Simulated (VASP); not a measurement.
# Shielding tensors and field gradients of GaN

Wanted: the shieldings and field gradients at the nuclei of GaN. The cell is of the wurtzite type, one of the forms listed for this formula. The start is a cell from a database of measured crystal structures.

Method: PBE; plane waves and PAW (Ga_d, N), in the first sound run; inputs show where later runs differ, in VASP 6.6.1.

The database entry behind the starting cell differs from later determinations by our own check (about 0.3 % short, ideal inner coordinate), so it need not match the best structure at ambient conditions.

## (1) Starting point

It takes space group P6_3mc (No. 186, hexagonal). Conventional cell: a = 3.180 Å, b = 3.180 Å, c = 5.166 Å, α = 90.00°, β = 90.00°, γ = 120.00°. Ga has 4 N at 1.94 to 1.95 Å nearest. Nearest to N lie 4 Ga at 1.94 to 1.95 Å. Farther neighbours and most contacts between anions are not listed.

As a file:

```cif
data_structure
_symmetry_space_group_name_H-M 'P6_3mc'
_symmetry_Int_Tables_number 186
_cell_length_a 3.1800
_cell_length_b 3.1800
_cell_length_c 5.1660
_cell_angle_alpha 90.000
_cell_angle_beta 90.000
_cell_angle_gamma 120.000
_cell_volume 45.24
loop_
_atom_site_label
_atom_site_type_symbol
_atom_site_symmetry_multiplicity
_atom_site_Wyckoff_symbol
_atom_site_fract_x
_atom_site_fract_y
_atom_site_fract_z
_atom_site_occupancy
Ga1 Ga 2 b 0.66667 0.33333 0.50000 1
N1 N 2 b 0.66667 0.33333 0.87500 1
```

## (2) Ground state

A ground-state run shows first whether the cell has a gap, which the response steps need; its size sets how fine their mesh has to be.

The input, INCAR:

```
SYSTEM = GaN
PREC = Accurate
ENCUT = 520
EDIFF = 1E-07
NELM = 100
ISMEAR = 0
SIGMA = 0.01
LREAL = .FALSE.
ALGO = Normal
GGA = PE
NBANDS = 24
LORBIT = 11
LWAVE = .FALSE.
LCHARG = .FALSE.
KPAR = 8
```

The input, POSCAR:

```
GaN
1.0
    3.1800000000      0.0000000000      0.0000000000
   -1.5900000000      2.7539607840      0.0000000000
    0.0000000000      0.0000000000      5.1660000000
Ga N
2 2
Direct
    0.6666666667      0.3333333333      0.5000000000
    0.3333333333      0.6666666667      0.0000000000
    0.6666666667      0.3333333333      0.8750000000
    0.3333333333      0.6666666667      0.3750000000
```

The input, KPOINTS:

```
Automatic mesh
0
Gamma
7 7 4
0 0 0
```

PAW data sets: Ga_d and N (PBE family, release 64).

Command:

```bash
> mpirun -np 8 vasp_std
```

The program printed:

```text
[banner, memory and clock lines left out]
running    8 mpi-ranks, on    1 nodes
 distrk:  each k-point on    1 cores,    8 groups
 distr:  one band on    1 cores,    1 groups

 POSCAR found type information on POSCAR GaN
 POSCAR found :  2 types and       4 ions
|                                                                             |
|           W    W    AA    RRRRR   N    N  II  N    N   GGGG   !!!           |
|           W    W   A  A   R    R  NN   N  II  NN   N  G    G  !!!           |
|           W    W  A    A  R    R  N N  N  II  N N  N  G       !!!           |
|           W WW W  AAAAAA  RRRRR   N  N N  II  N  N N  G  GGG   !            |
|           WW  WW  A    A  R   R   N   NN  II  N   NN  G    G                |
|           W    W  A    A  R    R  N    N  II  N    N   GGGG   !!!           |
|                                                                             |
|     For optimal performance we recommend to set                             |
|       NCORE = 2 up to number-of-cores-per-socket                            |
|     NCORE specifies how many cores store one orbital (NPAR=cpu/NCORE).      |
|     This setting can greatly improve the performance of VASP for DFT.       |
|     The default, NCORE=1 might be grossly inefficient on modern             |
|     multi-core architectures or massively parallel machines. Do your        |
|     Unfortunately you need to use the default for GW and RPA                |
|     calculations (for HF NCORE is supported but not extensively tested      |
|     yet).                                                                   |
|                                                                             |

 LDA part: xc-table for (Slater+PW92), standard interpolation
 POSCAR, INCAR and KPOINTS ok, starting setup
 FFT: planning ... GRIDC
 FFT: planning ... GRID_SOFT
 FFT: planning ... GRID
 WAVECAR not read
 entering main loop
       N       E                     dE             d eps       ncg     rms          rms(c)
DAV:   1     0.268142846591E+03    0.26814E+03   -0.18390E+04  1280   0.282E+03
DAV:   2     0.276128039720E+01   -0.26538E+03   -0.25327E+03  1304   0.512E+02
DAV:   3    -0.274363480461E+02   -0.30198E+02   -0.29980E+02  1336   0.141E+02
DAV:   4    -0.283204919567E+02   -0.88414E+00   -0.88308E+00  1560   0.271E+01
DAV:   5    -0.283354705482E+02   -0.14979E-01   -0.14976E-01  1336   0.312E+00    0.110E+01
DAV:   6    -0.241751024316E+02    0.41604E+01   -0.12516E+01  1984   0.534E+01    0.306E+00
DAV:   7    -0.242961722977E+02   -0.12107E+00   -0.16711E+00  1200   0.100E+01    0.273E+00
DAV:   8    -0.242935698958E+02    0.26024E-02   -0.19433E-01  1808   0.675E+00    0.787E-01
DAV:   9    -0.242755396617E+02    0.18030E-01   -0.78340E-02  1960   0.478E+00    0.329E-01
DAV:  10    -0.242763812704E+02   -0.84161E-03   -0.45422E-03  1344   0.643E-01    0.112E-01
DAV:  11    -0.242762742982E+02    0.10697E-03   -0.12327E-03  1704   0.626E-01    0.263E-02
DAV:  12    -0.242762868908E+02   -0.12593E-04   -0.13292E-04  1304   0.871E-02    0.166E-02
DAV:  13    -0.242762871339E+02   -0.24311E-06   -0.33951E-05  1760   0.878E-02    0.116E-02
DAV:  14    -0.242762872531E+02   -0.11925E-06   -0.56259E-06  1464   0.237E-02    0.505E-03
DAV:  15    -0.242762872486E+02    0.45447E-08   -0.47526E-07  1448   0.462E-03
   1 F= -.24276287E+02 E0= -.24276287E+02  d E =-.294672E-25
```

The job ended after 8.2 s (8 MPI ranks of AMD EPYC 7R43, shared host; peak memory 1.1 GiB).

The logs omit lines about the potential files and the build; timing stands in the text.

From OUTCAR (step 2):

```text
ion  position               nearest neighbor table
   1  0.667  0.333  0.500-   3 1.94   4 1.95   4 1.95   4 1.95
   2  0.333  0.667  0.000-   4 1.94   3 1.95   3 1.95   3 1.95
   3  0.667  0.333  0.875-   1 1.94   2 1.95   2 1.95   2 1.95
   4  0.333  0.667  0.375-   2 1.94   1 1.95   1 1.95   1 1.95

  LATTYP: Found a hexagonal cell.
 ALAT       =     3.1800000000
 C/A-ratio  =     1.6245283019

 Subroutine GETGRP returns: Found 12 space group operations
 (whereof  6 operations were pure point group operations)

The static configuration has the point symmetry C_3v.
 The point group associated with its full space group is C_6v.

 Found     24 irreducible k-points:

   k-points           NKPTS =     24   k-points in BZ     NKDIM =     24   number of bands    NBANDS=     24

   dimension x,y,z NGX =    24 NGY =   24 NGZ =   40
   dimension x,y,z NGXF=    48 NGYF=   48 NGZF=   80

   ENCUT  =  520.0 eV  38.22 Ry    6.18 a.u.   5.91  5.91  9.61*2*pi/ulx,y,z

   NELECT =      36.0000    total number of electrons

 k-points in reciprocal lattice and weights: Automatic mesh
   0.00000000  0.00000000  0.00000000       0.005
   0.14285714  0.00000000  0.00000000       0.031
   0.28571429 -0.00000000  0.00000000       0.031
   0.42857143  0.00000000  0.00000000       0.031
   0.14285714  0.14285714  0.00000000       0.031
   0.28571429  0.14285714  0.00000000       0.061
   0.42857143  0.14285714  0.00000000       0.031
   0.28571429  0.28571429  0.00000000       0.031
   0.00000000  0.00000000  0.25000000       0.010
[...]
0.42857143  0.14285714  0.50000000       0.031
   0.28571429  0.28571429  0.50000000       0.031

 average (electrostatic) potential at core
       1 -63.3818       2 -63.3818       3 -61.9344       4 -61.9344

 E-fermi :   5.5019

 k-point     1 :       0.0000    0.0000    0.0000
  band No.  band energies     occupation
    ...
     14       4.3693      2.00000
     15       4.3693      2.00000
     16       5.3716      2.00000
     17       5.4319      2.00000
     18       5.4319      2.00000
     19       7.4030      0.00000
     20       9.7297      0.00000
     21      14.6877      0.00000
     22      15.3468      0.00000
     23      15.3468      0.00000
    ...

 k-point     2 :       0.1429    0.0000    0.0000
  band No.  band energies     occupation
    ...
     14       3.0490      2.00000
     15       3.9749      2.00000
     16       4.0385      2.00000
     17       5.1601      2.00000
     18       5.2542      2.00000
     19       8.6505      0.00000
     20      10.7759      0.00000
     21      13.8887      0.00000
     22      14.5178      0.00000
     23      15.8112      0.00000
    ...

 k-point     3 :       0.2857   -0.0000    0.0000
  band No.  band energies     occupation
    ...
     14       0.9225      2.00000
     15       2.0949      2.00000
     16       3.2319      2.00000
     17       4.4619      2.00000
     18       4.8284      2.00000
     19      10.0610      0.00000
     20      11.3425      0.00000
     21      12.5438      0.00000
     22      13.9240      0.00000
     23      15.7324      0.00000
    ...

  Total        1.8484912      1.8484912      2.4581762      0.0000000      0.0000000     -0.0000000
  in kB       65.4619129     65.4619129     87.0531139      0.0000000      0.0000000     -0.0000000
  external PRESSURE =      72.6589799 kB  Pullay stress =       0.0000000 kB

  energy-cutoff  :      520.00
  volume of cell :       45.24
      direct lattice vectors                 reciprocal lattice vectors
     3.180000000  0.000000000  0.000000000     0.314465409  0.181556688  0.000000000
    -1.590000000  2.753960784  0.000000000     0.000000000  0.363113377  0.000000000
     0.000000000  0.000000000  5.166000000     0.000000000  0.000000000  0.193573364

 POSITION                                       TOTAL-FORCE (eV/Angst)
 -----------------------------------------------------------------------------------
      1.59000      0.91799      2.58300         0.000000      0.000000     -0.134613
     -0.00000      1.83597      0.00000        -0.000000      0.000000     -0.134613
      1.59000      0.91799      4.52025         0.000000      0.000000      0.134613
     -0.00000      1.83597      1.93725        -0.000000     -0.000000      0.134613
 -----------------------------------------------------------------------------------
    total drift:                               -0.000001     -0.000001     -0.000233

  FREE ENERGIE OF THE ION-ELECTRON SYSTEM (eV)
  ---------------------------------------------------
  free  energy   TOTEN  =       -24.2762872486 eV

  energy  without entropy=      -24.2762872486  energy(sigma->0) =      -24.27628725

 total charge
# of ion       s       p       d       tot
------------------------------------------
    1        0.789   0.910  10.186  11.885
    2        0.789   0.910  10.186  11.885
    3        1.224   2.531   0.000   3.755
    4        1.224   2.531   0.000   3.755
--------------------------------------------------
tot          4.026   6.882  20.372  31.280

[... 3 further parts left out ...]
```

The gap is read on the k-mesh alone, so it is an upper bound where the band edges lie off the mesh.

A gap read on the k-mesh alone can miss the band edges.

This step gave:

```
free energy (TOTEN)            : -24.28 eV
Fermi energy                   : 5.502 eV
pressure                       : 7.266 GPa
gap on the k-mesh              : 1.971 eV
least direct gap on the k-mesh : 1.971 eV
```

The cell has a gap of 1.97 eV on this mesh and a pressure of +7.3 GPa, which holds the misfit of the given cell and coordinates with this functional, and any error of cutoff, mesh and data sets. Spin-orbit coupling is left out, which can shift or reorder these edges. Forces of up to 0.13 eV/Å remain in these settings.

[end of part 1 of 4]

[Lines on the potential files, build, host, timing and source positions are cut from VASP's logs without a mark.]

[Logs are printed without paths, hosts, clocks, repeated set-up lines and the standing remarks that a program may print on its own settings, such as how far it seeks lower states.]

[Hosts, paths, dates, database ids (printed as entryN), source tags and the programs' standing remarks are cut or masked in the printed files.]
